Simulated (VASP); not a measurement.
# KLuS2 (R-3m) in VASP: a series of runs, part 2 of 2

VASP 6.6.1.

## Step 4: Single point, LDA

POSCAR

```
KLuS2
1.0
    1.9716465017      1.1383306385      7.2973782600
   -1.9716465017      1.1383306385      7.2973782600
    0.0000000000     -2.2766612770      7.2973782600
K Lu S
1 1 2
Direct
    0.0000000000      0.0000000000      0.0000000000
    0.5000000000      0.5000000000      0.5000000000
    0.7670399000      0.7670399000      0.7670399000
    0.2329601000      0.2329601000      0.2329601000
```

INCAR.step1

```
PREC = Accurate
ENCUT = 520
EDIFF = 1E-7
ISMEAR = -1
SIGMA = 0.02
LREAL = F
LASPH = T
NELM = 80
ALGO = Normal
ISIF = 2
LWAVE = F
LCHARG = T
GGA = CA
NBANDS = 31
```

KPOINTS.step1

```
regular mesh
0
Gamma
  7 7 7
```

INCAR.step2

```
PREC = Accurate
ENCUT = 520
EDIFF = 1E-7
ISMEAR = -5
SIGMA = 0.02
LREAL = F
LASPH = T
NELM = 80
ALGO = Normal
ISIF = 2
LWAVE = F
LCHARG = F
GGA = CA
LORBIT = 11
NBANDS = 31
NEDOS = 1001
ICHARG = 11
```

KPOINTS.step2

```
regular mesh
0
Gamma
  11 11 11
```

Potentials or basis: VASP PAW PBE potentials, release 64 (K_sv, Lu, S).

Command:

```
> cat potpaw_PBE.64/K_sv/POTCAR potpaw_PBE.64/Lu/POTCAR potpaw_PBE.64/S/POTCAR > POTCAR
> cp INCAR.step1 INCAR
> cp KPOINTS.step1 KPOINTS
> mpirun -np 1 vasp_std > vasp.out
> cp INCAR.step2 INCAR
> cp KPOINTS.step2 KPOINTS
> mpirun -np 1 vasp_std > vasp.out
```

OUTCAR:

```text
PREC = Accurate
   ENCUT = 520
   EDIFF = 1E-7
   ISMEAR = -5
   LREAL = F
   LASPH = T
   NELM = 80
   ISIF = 2
   GGA = CA
   LORBIT = 11
   ICHARG = 11

 ion  position               nearest neighbor table
   1  0.000  0.000  0.000-   3 3.16   4 3.16   3 3.16   3 3.16   4 3.16   4 3.16
   2  0.500  0.500  0.500-   4 2.70   3 2.70   4 2.70   4 2.70   3 2.70   3 2.70
   3  0.767  0.767  0.767-   2 2.70   2 2.70   2 2.70   1 3.16   1 3.16   1 3.16
   4  0.233  0.233  0.233-   2 2.70   2 2.70   2 2.70   1 3.16   1 3.16   1 3.16

  LATTYP: Found a trigonal (rhomboedric) cell.
 ALAT       =     7.6442734148
 COS(alpha) =     0.8669497557

  Lattice vectors:

 A1 = (   1.9716465017,   1.1383306385,   7.2973782600)
 A2 = (  -1.9716465017,   1.1383306385,   7.2973782600)
 A3 = (   0.0000000000,  -2.2766612770,   7.2973782600)

Analysis of symmetry for initial positions (statically):
=====================================================================
 Subroutine PRICEL returns:
 Original cell was already a primitive cell.

[... 188 lines left out ...]
      5     -24.0035      2.00000
      6     -11.1767      2.00000
[... 805 lines left out ...]
     30       8.4233      0.00000
     31       8.5196      0.00000

 [... further k-points ...]

------------------------ aborting loop because EDIFF is reached ----------------------------------------

  FORCE on cell =-STRESS in cart. coord.  units (eV):
  Direction    XX          YY          ZZ          XY          YZ          ZX
  --------------------------------------------------------------------------------------
  -------------------------------------------------------------------------------------
  Total       -1.9961769     -1.9961769     -2.0256664      0.0000000      0.0000000      0.0000000
  in kB      -32.5457307    -32.5457307    -33.0265284      0.0000000      0.0000000      0.0000000
  external PRESSURE =     -32.7059966 kB  Pullay stress =       0.0000000 kB

 VOLUME and BASIS-vectors are now :
 -----------------------------------------------------------------------------
  energy-cutoff  :      520.00
  volume of cell :       98.27
      direct lattice vectors                 reciprocal lattice vectors
     1.971646502  1.138330639  7.297378260     0.253595155  0.146413231  0.045678506
    -1.971646502  1.138330639  7.297378260    -0.253595155  0.146413231  0.045678506
     0.000000000 -2.276661277  7.297378260     0.000000000 -0.292826462  0.045678506

 POSITION                                       TOTAL-FORCE (eV/Angst)
 -----------------------------------------------------------------------------------
      0.00000      0.00000      0.00000        -0.000000     -0.000000     -0.000000
      0.00000      0.00000     10.94607         0.000000      0.000000     -0.000000
      0.00000      0.00000     16.79214        -0.000000     -0.000000      0.110299
      0.00000      0.00000      5.09999        -0.000000     -0.000000     -0.110299
 -----------------------------------------------------------------------------------
    total drift:                               -0.000000      0.000000      0.000000

  FREE ENERGIE OF THE ION-ELECTRON SYSTEM (eV)
  ---------------------------------------------------
  free  energy   TOTEN  =       -23.4411653740 eV

  energy  without entropy=      -23.4411653740  energy(sigma->0) =      -23.44116537

 total charge

# of ion       s       p       d       f       tot
--------------------------------------------------
    1        1.958   5.520   0.039   0.000   7.517
    2        2.229   6.097   0.798  14.029  23.153
    3        1.309   2.429   0.000   0.000   3.739
    4        1.309   2.429   0.000   0.000   3.739
--------------------------------------------------
tot          6.805  16.476   0.837  14.029  38.147
```

OSZICAR.step1:

```text
N       E                     dE             d eps       ncg     rms          rms(c)
DAV:   1     0.322852583390E+03    0.32285E+03   -0.19466E+04  3951   0.392E+03
DAV:   2     0.166811081419E+02   -0.30617E+03   -0.28903E+03  3297   0.627E+02
DAV:   3    -0.215787046198E+02   -0.38260E+02   -0.37629E+02  3782   0.122E+02
DAV:   4    -0.244579339360E+02   -0.28792E+01   -0.28597E+01  4544   0.315E+01
DAV:   5    -0.245581421959E+02   -0.10021E+00   -0.10007E+00  4086   0.439E+00    0.844E+00
DAV:   6    -0.234435351426E+02    0.11146E+01   -0.17408E+00  4448   0.696E+01    0.524E+00
DAV:   7    -0.234755220626E+02   -0.31987E-01   -0.26602E+00  3678   0.749E+00    0.341E+00
DAV:   8    -0.234424473009E+02    0.33075E-01   -0.29594E-01  3814   0.597E+00    0.152E+00
DAV:   9    -0.234404919874E+02    0.19553E-02   -0.22624E-02  3957   0.192E+00    0.202E-01
DAV:  10    -0.234407873026E+02   -0.29532E-03   -0.31569E-03  4418   0.336E-01    0.135E-01
DAV:  11    -0.234408586913E+02   -0.71389E-04   -0.23612E-04  4076   0.124E-01    0.474E-02
DAV:  12    -0.234408684090E+02   -0.97178E-05   -0.58219E-05  4347   0.845E-02    0.123E-02
DAV:  13    -0.234408698302E+02   -0.14212E-05   -0.13941E-05  4081   0.254E-02    0.411E-03
DAV:  14    -0.234408700912E+02   -0.26098E-06   -0.12999E-06  3645   0.642E-03    0.184E-03
DAV:  15    -0.234408701273E+02   -0.36056E-07   -0.15734E-07  2795   0.346E-03
   1 F= -.23440870E+02 E0= -.23440870E+02  d E =-.493340E-13
```

Run time: 11 min. Hardware: 1 thread of Intel Xeon 6975P-C (Granite Rapids), shared host; peak memory 0.7 GiB.

What came out:

* Valence electrons inside the program's atomic spheres: K 7.52; Lu 23.15; S 3.74

Levels at points of the mesh, in eV from the valence-band top:
| k point | band 20 | band 21 | band 22 | band 23 | band 24 | band 25 | band 26 | band 27 |
| --- | --- | --- | --- | --- | --- | --- | --- | --- |
| (0.00, 0.00, 0.00) | -1.79 | -0.35 | 0.00 | 0.00 | 3.25 | 3.51 | 3.51 | 3.55 |

Caveat: the PAW data sets were made with another functional, which shifts forces and pressure a little; spin-orbit coupling is left out, which moves the levels of the heavy elements.
